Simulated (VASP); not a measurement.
**VASP 6.6.1, r²SCAN single-point calculation, ScF3 (strained measured structure)**

INCAR

```
SIGMA = 0.01
ISMEAR = 0
LELF = .TRUE.
NSW = 0
ALGO = Normal
ENCUT = 520
LCHARG = .TRUE.
NBANDS = 24
ISIF = 2
EDIFF = 1E-7
LASPH = .TRUE.
LREAL = .FALSE.
NELM = 120
IBRION = -1
METAGGA = R2SCAN
PREC = Accurate
LWAVE = .FALSE.
```

KPOINTS

```
KPOINTS created by Atomic Simulation Environment
0
Gamma
6 6 6
0 0 0
```

KPOINTS_OPT

```
special points
4
Reciprocal
0.0000000000 0.0000000000 0.0000000000 1
0.0000000000 0.5000000000 0.0000000000 1
0.5000000000 0.5000000000 0.0000000000 1
0.5000000000 0.5000000000 0.5000000000 1
```

POSCAR

```
Sc F
 1.0000000000000000
     4.1780510242000002    0.0000000000000000    0.0000000000000000
     0.0000000000000000    4.1780510242000002    0.0000000000000000
     0.0000000000000000    0.0000000000000000    4.0102491599999999
 Sc  F
   1   3
Cartesian
  0.0000000000000000  0.0000000000000000  0.0000000000000000
  2.0890255120999996  0.0000000000000000  0.0000000000000000
  0.0000000000000000  2.0890255120999996  0.0000000000000000
  0.0000000000000000  0.0000000000000000  2.0051245799999995
```

VASP ran with the recommended PBE PAW datasets (32 valence electrons in the cell).

Command

```
mpirun -np 1 vasp_std
```

OSZICAR

```
N       E                     dE             d eps       ncg     rms          rms(c)
DAV:   1     0.394492565493E+03    0.39449E+03   -0.15296E+04  1920   0.135E+03
DAV:   2    -0.146360025841E+02   -0.40913E+03   -0.38624E+03  2488   0.431E+02
DAV:   3    -0.513350653888E+02   -0.36699E+02   -0.36282E+02  2816   0.151E+02
DAV:   4    -0.520421715704E+02   -0.70711E+00   -0.70677E+00  2120   0.200E+01
DAV:   5    -0.520653220396E+02   -0.23150E-01   -0.23147E-01  2800   0.378E+00    0.150E+01
DAV:   6    -0.374809577065E+02    0.14584E+02   -0.76512E+00  2856   0.432E+01    0.524E+00
DAV:   7    -0.375141736137E+02   -0.33216E-01   -0.23282E+00  2792   0.158E+01    0.351E+00
DAV:   8    -0.376710799408E+02   -0.15691E+00   -0.14128E+00  2816   0.121E+01    0.270E+00
DAV:   9    -0.375313381218E+02    0.13974E+00   -0.28032E-01  2912   0.670E+00    0.809E-01
DAV:  10    -0.375241197273E+02    0.72184E-02   -0.10269E-01  2520   0.235E+00    0.416E-01
DAV:  11    -0.375241156667E+02    0.40606E-05   -0.26003E-03  2056   0.451E-01    0.141E-01
DAV:  12    -0.375238495048E+02    0.26616E-03   -0.14456E-03  2680   0.311E-01    0.786E-03
DAV:  13    -0.375239138852E+02   -0.64380E-04   -0.15876E-04  2624   0.107E-01    0.474E-02
DAV:  14    -0.375238830450E+02    0.30840E-04   -0.11407E-04  2808   0.871E-02    0.590E-03
DAV:  15    -0.375238834085E+02   -0.36348E-06   -0.45079E-06  2080   0.159E-02    0.186E-03
DAV:  16    -0.375238831388E+02    0.26976E-06   -0.26087E-07  1976   0.453E-03    0.335E-04
DAV:  17    -0.375238830721E+02    0.66660E-07   -0.21142E-08  1400   0.207E-03
   1 F= -.37523883E+02 E0= -.37523883E+02  d E =-.277687E-37
       N       E                     dE             ncg
DAV:   1     0.178889890631E+04   -0.36101E+04      192
DAV:   2     0.289945217947E+03   -0.14990E+04      200
DAV:   3     0.120464663152E+03   -0.16948E+03      224
DAV:   4     0.113986099649E+03   -0.64786E+01      240
DAV:   5     0.113722448930E+03   -0.26365E+00      224
DAV:   6     0.113710531546E+03   -0.11917E-01      280
DAV:   7     0.113710421132E+03   -0.11041E-03      232
DAV:   8     0.113710420598E+03   -0.53427E-06      248
DAV:   9     0.113710420594E+03   -0.38449E-08      136
```

From OUTCAR

```
k-points           NKPTS =     40   k-points in BZ     NKDIM =     40   number of bands    NBANDS=     24

   NELECT =      32.0000    total number of electrons

   dimension x,y,z NGX =    32 NGY =   32 NGZ =   30
   dimension x,y,z NGXF=    64 NGYF=   64 NGZF=   60

  energy-cutoff  :      520.00
  volume of cell :       70.00
      direct lattice vectors                 reciprocal lattice vectors
     4.178051024  0.000000000  0.000000000     0.239346048  0.000000000  0.000000000
     0.000000000  4.178051024  0.000000000     0.000000000  0.239346048  0.000000000
     0.000000000  0.000000000  4.010249160     0.000000000  0.000000000  0.249361065

 k-points in reciprocal lattice and weights: KPOINTS created by Atomic Simulation Env
   0.00000000  0.00000000  0.00000000       0.005
   0.16666667  0.00000000  0.00000000       0.019
   0.33333333  0.00000000  0.00000000       0.019
   0.50000000  0.00000000  0.00000000       0.009
   0.16666667  0.16666667  0.00000000       0.019
   0.33333333  0.16666667  0.00000000       0.037
   0.50000000  0.16666667  0.00000000       0.019
   0.33333333  0.33333333  0.00000000       0.019
   ...

 E-fermi :  -4.1735

 k-point     1 :       0.0000    0.0000    0.0000
  band No.  band energies     occupation
      1     -52.5397      2.00000
      2     -30.2260      2.00000
      3     -30.1468      2.00000
      4     -30.1468      2.00000
      5     -25.7639      2.00000
      6     -25.1339      2.00000
      7     -25.0027      2.00000
      8      -6.2157      2.00000
      9      -6.1094      2.00000
     10      -6.1094      2.00000
     11      -5.1448      2.00000
     12      -5.1448      2.00000
     13      -4.8305      2.00000
     14      -4.7442      2.00000
     15      -4.7442      2.00000
     16      -4.7305      2.00000
     17       2.2220      0.00000
     18       2.2220      0.00000
     19       2.2293      0.00000
     20       3.4478      0.00000
     21       3.5903      0.00000
     22       4.0761      0.00000
     23      12.2432      0.00000
     24      12.3681      0.00000

 k-point     2 :       0.1667    0.0000    0.0000
  band No.  band energies     occupation
      1     -52.5390      2.00000
      2     -30.2254      2.00000
      3     -30.2187      2.00000
      4     -30.1462      2.00000
      5     -25.7588      2.00000
      6     -25.0889      2.00000
      7     -24.9085      2.00000
      8      -6.2808      2.00000
      9      -6.1930      2.00000
     10      -6.0825      2.00000
     11      -5.3345      2.00000
     12      -5.1444      2.00000
     13      -4.8893      2.00000
     14      -4.8457      2.00000
     15      -4.8429      2.00000
     16      -4.7651      2.00000
     17       2.2286      0.00000
     18       2.3902      0.00000
     19       2.3985      0.00000
     20       3.5534      0.00000
     21       3.9355      0.00000
     22       4.3783      0.00000
     23      10.4999      0.00000
     24      12.5689      0.00000

 k-point     3 :       0.3333    0.0000    0.0000
  band No.  band energies     occupation
      1     -52.5377      2.00000
      2     -30.3537      2.00000
      3     -30.2243      2.00000
      4     -30.1451      2.00000
      5     -25.7518      2.00000
      6     -25.0697      2.00000
      7     -24.6510      2.00000
      8      -6.7469      2.00000
      9      -6.1384      2.00000
     10      -6.0163      2.00000
     11      -5.6154      2.00000
     12      -5.1493      2.00000
     13      -5.0664      2.00000
     14      -5.0392      2.00000
     15      -4.9380      2.00000
     16      -4.7765      2.00000
     17       2.2419      0.00000
     18       2.7258      0.00000
     19       2.7362      0.00000
     20       3.5944      0.00000
     21       4.5048      0.00000
     22       5.4073      0.00000
     23       8.6751      0.00000
     24      13.1726      0.00000

 k-point     4 :       0.5000    0.0000    0.0000
  band No.  band energies     occupation
      1     -52.5371      2.00000
      2     -30.4174      2.00000
      3     -30.2238      2.00000
      4     -30.1445      2.00000
      5     -25.7493      2.00000
      6     -25.0662      2.00000
      7     -24.5168      2.00000
      8      -7.0134      2.00000
      9      -6.1045      2.00000
     10      -5.9731      2.00000
     11      -5.7050      2.00000
     12      -5.1836      2.00000
     13      -5.1636      2.00000
     14      -5.1122      2.00000
     15      -4.9702      2.00000
     16      -4.7767      2.00000
     17       2.2486      0.00000
     18       2.8941      0.00000
     19       2.9053      0.00000
     20       3.6061      0.00000
     21       4.7659      0.00000
     22       6.3698      0.00000
     23       7.4906      0.00000
     24      13.5419      0.00000

 k-point     5 :       0.1667    0.1667    0.0000
  band No.  band energies     occupation
      1     -52.5384      2.00000
      2     -30.2249      2.00000
      3     -30.2187      2.00000
      4     -30.2176      2.00000
      5     -25.7539      2.00000
      6     -24.9800      2.00000
      7     -24.8778      2.00000
      8      -6.2856      2.00000
      9      -6.2369      2.00000
     10      -6.1707      2.00000
     11      -5.3449      2.00000
     12      -5.3222      2.00000
     13      -5.1616      2.00000
     14      -4.9046      2.00000
     15      -4.8420      2.00000
     16      -4.6897      2.00000
     17       2.3908      0.00000
     18       2.4022      0.00000
     19       2.5545      0.00000
     20       3.8825      0.00000
     21       4.0498      0.00000
     22       4.6812      0.00000
     23      10.6383      0.00000
     24      10.7923      0.00000

 k-point     6 :       0.3333    0.1667    0.0000
  band No.  band energies     occupation
      1     -52.5371      2.00000
      2     -30.3531      2.00000
      3     -30.2238      2.00000
      4     -30.2169      2.00000
      5     -25.7475      2.00000
      6     -24.9311      2.00000
      7     -24.6498      2.00000
      8      -6.7427      2.00000
      9      -6.2104      2.00000
     10      -6.1172      2.00000
     11      -5.6496      2.00000
     12      -5.4064      2.00000
     13      -5.3244      2.00000
     14      -5.0633      2.00000
     15      -4.8690      2.00000
     16      -4.6410      2.00000
     17       2.4092      0.00000
     18       2.7319      0.00000
     19       2.8719      0.00000
     20       3.9273      0.00000
     21       4.6742      0.00000
     22       5.6391      0.00000
     23       8.8857      0.00000
     24      11.3143      0.00000

 k-point     7 :       0.5000    0.1667    0.0000
  band No.  band energies     occupation
      1     -52.5365      2.00000
      2     -30.4167      2.00000
      3     -30.2232      2.00000
      4     -30.2164      2.00000
      5     -25.7451      2.00000
      6     -24.9270      2.00000
      7     -24.5161      2.00000
      8      -7.0129      2.00000
      9      -6.1773      2.00000
     10      -6.0839      2.00000
     11      -5.7662      2.00000
     12      -5.4940      2.00000
     13      -5.3235      2.00000
     14      -5.1600      2.00000
     15      -4.8683      2.00000
     16      -4.6352      2.00000
     17       2.4157      0.00000
     18       2.9000      0.00000
     19       3.0332      0.00000
     20       3.9330      0.00000
     21       4.9500      0.00000
     22       6.5903      0.00000
     23       7.6976      0.00000
     24      11.8855      0.00000

 k-point     8 :       0.3333    0.3333    0.0000
  band No.  band energies     occupation
      1     -52.5358      2.00000
      2     -30.3523      2.00000
      3     -30.3513      2.00000
      4     -30.2226      2.00000
      5     -25.7415      2.00000
      6     -24.6694      2.00000
      7     -24.6336      2.00000
      8      -6.7873      2.00000
      9      -6.6643      2.00000
     10      -6.0661      2.00000
     11      -5.8867      2.00000
     12      -5.5476      2.00000
     13      -5.5227      2.00000
     14      -5.0618      2.00000
     15      -5.0509      2.00000
     16      -4.4268      2.00000
     17       2.7382      0.00000
     18       2.7496      0.00000
     19       3.1529      0.00000
     20       4.2173      0.00000
     21       5.2415      0.00000
     22       6.3862      0.00000
     23       9.3534      0.00000
     24       9.6365      0.00000

 ...

  Total       -3.3127251     -3.3127251      0.3761441      0.0000000      0.0000000      0.0000000
  in kB      -75.8188420    -75.8188420      8.6088660      0.0000000      0.0000000      0.0000000
  external PRESSURE =     -47.6762727 kB  Pullay stress =       0.0000000 kB

 POSITION                                       TOTAL-FORCE (eV/Angst)
 -----------------------------------------------------------------------------------
      0.00000      0.00000      0.00000         0.000000      0.000000      0.000000
      2.08903      0.00000      0.00000         0.000000      0.000000      0.000000
      0.00000      2.08903      0.00000         0.000000      0.000000      0.000000
      0.00000      0.00000      2.00512         0.000000      0.000000      0.000000
 -----------------------------------------------------------------------------------
    total drift:                                0.000000      0.000000     -0.000000

  FREE ENERGIE OF THE ION-ELECTRON SYSTEM (eV)
  ---------------------------------------------------
  free  energy   TOTEN  =       -37.5238830721 eV

  energy  without entropy=      -37.5238830721  energy(sigma->0) =      -37.52388307
```

| Quantity | Value |
| --- | --- |
| gap between bands v and c | 6.48 eV |
| least direct gap | 6.95 eV |
| pressure | -4.8 GPa |

Band v is the last that the valence electrons fill when counted band by band, and c is the next.

The run took about 2.5 min on one core of a shared host (Intel Xeon Platinum 8488C) and held 0.23 GiB at most.
